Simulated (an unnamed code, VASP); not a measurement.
## Cross-check of ZnS between VASP and the unnamed code

Wanted: the spread between two codes on one cell, functional and k mesh. The cell is taken from a series of runs on this material, whose earlier steps may have relaxed, scaled, displaced or heated it; both programs get it as it stands.

Calculated with the unnamed code; plane waves, with VASP 6.6.1 beside it; PBE.

## Step 1: The starting structure

It takes space group F-43m (No. 216, cubic). Conventional cell: a = 5.404 Å, b = 5.404 Å, c = 5.404 Å, α = 90.00°, β = 90.00°, γ = 90.00°. Nearest to Zn lie 4 S at 2.34 Å. S has 4 Zn at 2.34 Å nearest. Farther neighbours and most contacts between anions are not listed.

Structure file:

```cif
data_structure
_symmetry_space_group_name_H-M 'P 1'
_symmetry_Int_Tables_number 1
_cell_length_a 3.8212
_cell_length_b 3.8212
_cell_length_c 3.8212
_cell_angle_alpha 60.000
_cell_angle_beta 60.000
_cell_angle_gamma 60.000
_cell_volume 39.45
loop_
_atom_site_label
_atom_site_type_symbol
_atom_site_fract_x
_atom_site_fract_y
_atom_site_fract_z
_atom_site_occupancy
Zn1 Zn 0.75000 0.75000 0.75000 1
S2 S 0.00000 0.00000 0.00000 1
```

## Step 2: unnamed code: dielectric response, PBE

The unnamed code runs on its default PAW (the set named soft_2) files.

The response to a field tests empty states and converges slowly with the mesh.

The input, input.yaml:

```yaml
crystal:
  lattice:
    - [0.0, 2.702, 2.702]
    - [2.702, 0.0, 2.702]
    - [2.702, 2.702, 0.0]
  atoms:
    - { symbol: Zn, position: [0.75, 0.75, 0.75] }
    - { symbol: S, position: [0.0, 0.0, 0.0] }
kpoints:
  mp_grid: { grid: [7, 7, 7] }
scf:
  occupations: { method: fixed }
hamiltonian:
  xc: pbe
  pseudopotentials: { kind: paw }
dielectric:
  raman: true
```

Launch:

```bash
dft run input.yaml --threads 4 --pin off --max-ram 8192MiB --backend cpu --events-out ev --progress --plain --runs-dir out
```

Numbers of over 12 decimals in the logs are rounded to 6 here.

The log of the run:

```text
Engine: dft, aarch64-unknown-linux-gnu
Pseudopotentials: kind: paw
Pseudopotential: Zn, paw, valence charge 12, recommended cutoff 420 eV (normal), Zn.paw
Pseudopotential: S, paw, valence charge 6, recommended cutoff 420 eV (normal), S.paw
Functional definition: PBE
  parameter kappa = 0.804
  parameter beta = 0.066725
  exchange = pbe_x(kappa = kappa, mu = beta*pi^2/3)
  correlation = pbe_c(beta = beta)
Crystal: 2 atoms, lattice volume = 39.454 Å³
Basis set: ecut = 420 eV, 749 PW (Γ), exchange–correlation on 54×54×54 points (8 copies of the dense FFT grid, shifted against one another)
Bands: 13, of which v1, the nominal top of the filled ones, is band 9 counted from 1 (8 counted from 0)
Symmetry: 24 space group operations
k-points: 64 of 343 (irreducible under 4 space group operations, time reversal used)
Non-local potential: Zn, projectors of the file, l = 0: 2, l = 1: 2, l = 2: 3, l = 3: 1
Non-local potential: S, projectors of the file, l = 0: 2, l = 1: 2, l = 2: 2
PAW form: soft (Blöchl's): semilocal exchange-correlation on the pseudo side does not see the compensation charge
PAW one-centre angular grid: Zn, 590 points (default); XC on 64 Gauss nodes
PAW one-centre angular grid: S, 110 points (default); XC on 64 Gauss nodes
Initial density: superposition of atomic densities (neutral atoms: chi_scale 0, normalization atom), corrected by the library's trained network
Initial wavefunctions: pseudopotential atomic-orbital guess
Functional: x = pbe(κ = 0.804, μ = 0.219515), c = pbe(β = 0.066725)
SCF iter   1: F=—  HF=-4222.729182 eV  |F-HF|=—  |Δ(HF+E_count)|=         —  Δρ=5.73e-4  dr2=1.66e-4  ethr=1.77e-3  ⟨swp⟩=5.0  Hψ=4438  notcnv=0  defer=122
preconditioner: auto → none  [insulator: Δε(μ)=2.102 eV  Ē_g=12.200 eV  n_scr=14 (ndim 8)  ℏωp=25.1 eV  f_vac=0.026  ε∞_Penn≈5.2]
SCF iter   2: F=—  HF=-4222.729245 eV  |F-HF|=—  |Δ(HF+E_count)|=   6.35e-5  Δρ=4.78e-4  dr2=4.20e-5  ethr=9.22e-7  ⟨swp⟩=2.3  Hψ=2130  notcnv=0  defer=122
SCF iter   3: F=—  HF=-4222.729269 eV  |F-HF|=—  |Δ(HF+E_count)|=   2.39e-5  Δρ=1.48e-4  dr2=5.86e-6  ethr=2.33e-7  ⟨swp⟩=2.0  Hψ=1353  notcnv=0  defer=121
SCF iter   4: F=—  HF=-4222.729278 eV  |F-HF|=—  |Δ(HF+E_count)|=   8.83e-6  Δρ=6.34e-5  dr2=7.81e-7  ethr=3.25e-8  ⟨swp⟩=2.0  Hψ=1344  notcnv=0
SCF iter   5: F=—  HF=-4222.729280 eV  |F-HF|=—  |Δ(HF+E_count)|=   2.16e-6  Δρ=2.90e-5  dr2=2.45e-7  ethr=4.34e-9  ⟨swp⟩=2.0  Hψ=1408  notcnv=0
SCF iter   6: F=—  HF=-4222.729280 eV  |F-HF|=—  |Δ(HF+E_count)|=   3.88e-7  Δρ=3.27e-6  dr2=1.85e-9  ethr=1.36e-9  ⟨swp⟩=2.9  Hψ=1408  notcnv=0
SCF iter   7: F=-4222.729281 eV  HF=-4222.729281 eV  |F-HF|=4.64e-11  |Δ(HF+E_count)|=   8.46e-9  Δρ=4.80e-7  dr2=7.46e-11  ethr=1.00e-12  ⟨swp⟩=2.8  Hψ=3895  notcnv=0
SCF 1 converged in 7 iterations: F = -4222.729281 eV  dr2 = 7.46e-11
  greatest PAW one-centre occupation: 0.983 electrons in one spin orbital (limit 2), on the Zn atom at site 0 (counted from 0), in its partial waves of l = 2
NSCF: frozen V_eff on 6 k-points
DFPT response loops at Γ: preconditioner auto → none (the input reference at scf.mixing.eps_inf says where Resta's filter doesn't serve); β = 0.50; Broyden in place of MSR1
── the response to a field inside a basis, on 8×8×8 k-points: an SCF that follows is theirs, and a resumed run solves both again ──
Bands: 10, of which v1, the nominal top of the filled ones, is band 9 counted from 1 (8 counted from 0)
k-points: 60
Initial density: handed on by an earlier stage of this run
Initial wavefunctions: pseudopotential atomic-orbital guess (no wavefunctions were taken with the density)
Eigensolver: Dense (60 Hₖ)
SCF iter   1: F=—  HF=-4222.729852 eV  |F-HF|=—  |Δ(HF+E_count)|=         —  Δρ=1.95e-4  dr2=6.31e-6  ethr=1.00e-1
preconditioner: auto → none  [insulator: Δε(μ)=2.172 eV  Ē_g=9.876 eV  n_scr=14 (ndim 8)  ℏωp=25.1 eV  f_vac=0.026  ε∞_Penn≈7.4]
SCF iter   2: F=—  HF=-4222.729850 eV  |F-HF|=—  |Δ(HF+E_count)|=   2.52e-6  Δρ=2.45e-4  dr2=1.10e-5  ethr=3.50e-8
SCF iter   3: F=—  HF=-4222.729851 eV  |F-HF|=—  |Δ(HF+E_count)|=   1.53e-6  Δρ=7.99e-5  dr2=2.07e-6  ethr=3.50e-8
SCF iter   4: F=—  HF=-4222.729849 eV  |F-HF|=—  |Δ(HF+E_count)|=   1.75e-6  Δρ=1.73e-5  dr2=7.87e-8  ethr=1.15e-8
SCF iter   5: F=—  HF=-4222.729849 eV  |F-HF|=—  |Δ(HF+E_count)|=   1.16e-8  Δρ=3.93e-6  dr2=3.07e-9  ethr=4.37e-10
SCF iter   6: F=-4222.729849 eV  HF=-4222.729849 eV  |F-HF|=2.00e-11  |Δ(HF+E_count)|=   1.62e-9  Δρ=3.13e-7  dr2=1.87e-11  ethr=1.70e-11
SCF 1 converged in 6 iterations: F = -4222.729849 eV  dr2 = 1.87e-11
DFPT response loops at Γ: mixed as the last ones told, above
DFPT response loops at Γ: mixed as the last ones told, above
SCF converged after 7 iterations
Free energy (F): -4222.729281 eV
Harris-Foulkes:  -4222.729281 eV  (|F-HF|=4.64e-11)
Internal energy: -4222.729281 eV  (E = F + TS)
E sigma→0 (E₀):  -4222.729281 eV
Fermi energy:    5.787483 eV
--- Per-component energies (eV) ---
  E_band       = 5.110709
  E_kinetic    = 238.370986
  E_local      = -2040.923814  (includes V_loc(G=0)·N_el)
  E_nonlocal   = 642.724690
  E_hartree    = 853.413521
  E_xc         = -234.430961
  E_vxc        = -139.593130  (∫ρ·V_xc dr)
  E_paw        = -2428.504047  (= ΣΔE_a)
  E_vpaw       = -402.294559  (= ΣTr[D̂ρ^β])
  E_aug_tail   = -0.000361  (compensation charges beyond the density's cutoff)
  E_ewald      = -1253.379294
  E_smearing   = -0.000000  (= −TS)
  E_closure    = -0.000000  (closes the sum)
  Σ components = -4222.729281   (vs F -4222.729281, Δ=0.00e0)
--- Band table (eV; the first three rows and the last of 64) ---
  k-point 0: bands = [... 5 lower, -0.0477, 5.7875, 5.7875, 5.7875, 7.8965, 12.1565, 12.1565, 12.1565]
  k-point 1: bands = [... 5 lower, -0.0496, 4.4329, 5.5997, 5.5997, 8.8514, 12.0833, 12.4715, 12.4715]
  k-point 2: bands = [... 5 lower, -0.0426, 2.4863, 5.2256, 5.2256, 9.2600, 12.8102, 12.8102, 13.0754]
  k-point 63: bands = [... 5 lower, 0.0561, 1.4817, 2.9169, 4.6165, 10.5365, 12.4298, 13.6875, 14.0765]
--- Dielectric response (ions clamped): 3 representative field directions + reference, inside a basis on a mesh of 512 k-points (Σ response iterations 21) ---
  ε∞ (high-frequency dielectric tensor):
        5.933036    -0.000000    -0.000000
       -0.000000     5.933036     0.000000
       -0.000000     0.000000     5.933036
  Born effective charges Z* (e; rows j = field, columns β = displacement):
    site 0:
         1.99476   -0.00000    0.00000
         0.00000    1.99476    0.00000
         0.00000    0.00000    1.99476
    site 1:
        -1.99476    0.00000   -0.00000
        -0.00000   -1.99476   -0.00000
        -0.00000   -0.00000   -1.99476
  Z* charge neutrality: 4.865e-4 e pre-enforcement
  solved inside a basis spanned on kpoints, on 8×8×8 k-points transformed towards the longest dipole: ε∞ is read to err by 1.5e-2, Z* by 1.3e-2 e (field_mesh: kpoints solves on kpoints); Z* is corrected for what the basis lacks
  Raman tensors (in the event stream and the table raman_tensors.tsv): an entry may err by 4.6e-3 Å², one of the second-order susceptibility by 9.8e-2 pm/V (basis, points and sum rule); their sum over the sites missed zero by 2.831e-5 Å² ahead of its enforcement
```

The job ended after 44 s (4 threads of Arm Neoverse V1, shared host; peak memory 0.66 GiB).

In the SCF lines HF is the Harris–Foulkes energy and dr2 the Hartree energy of the density residual, in eV; the loop may stop once dr2 is under the threshold and the program's other checks hold. Hψ counts applications of the Hamiltonian.

(Continued in part 2 of 2.)

[Lines on the potential files, build, host, timing and source positions are cut from VASP's logs without a mark.]

[Logs are printed without paths, hosts, clocks, repeated set-up lines and the standing remarks that a program may print on its own settings, such as how far it seeks lower states.]

[Hosts, paths, dates, database ids (printed as entryN), source tags and the programs' standing remarks are cut or masked in the printed files.]

[VASP runs that did not converge can be left out without a line of their own.]
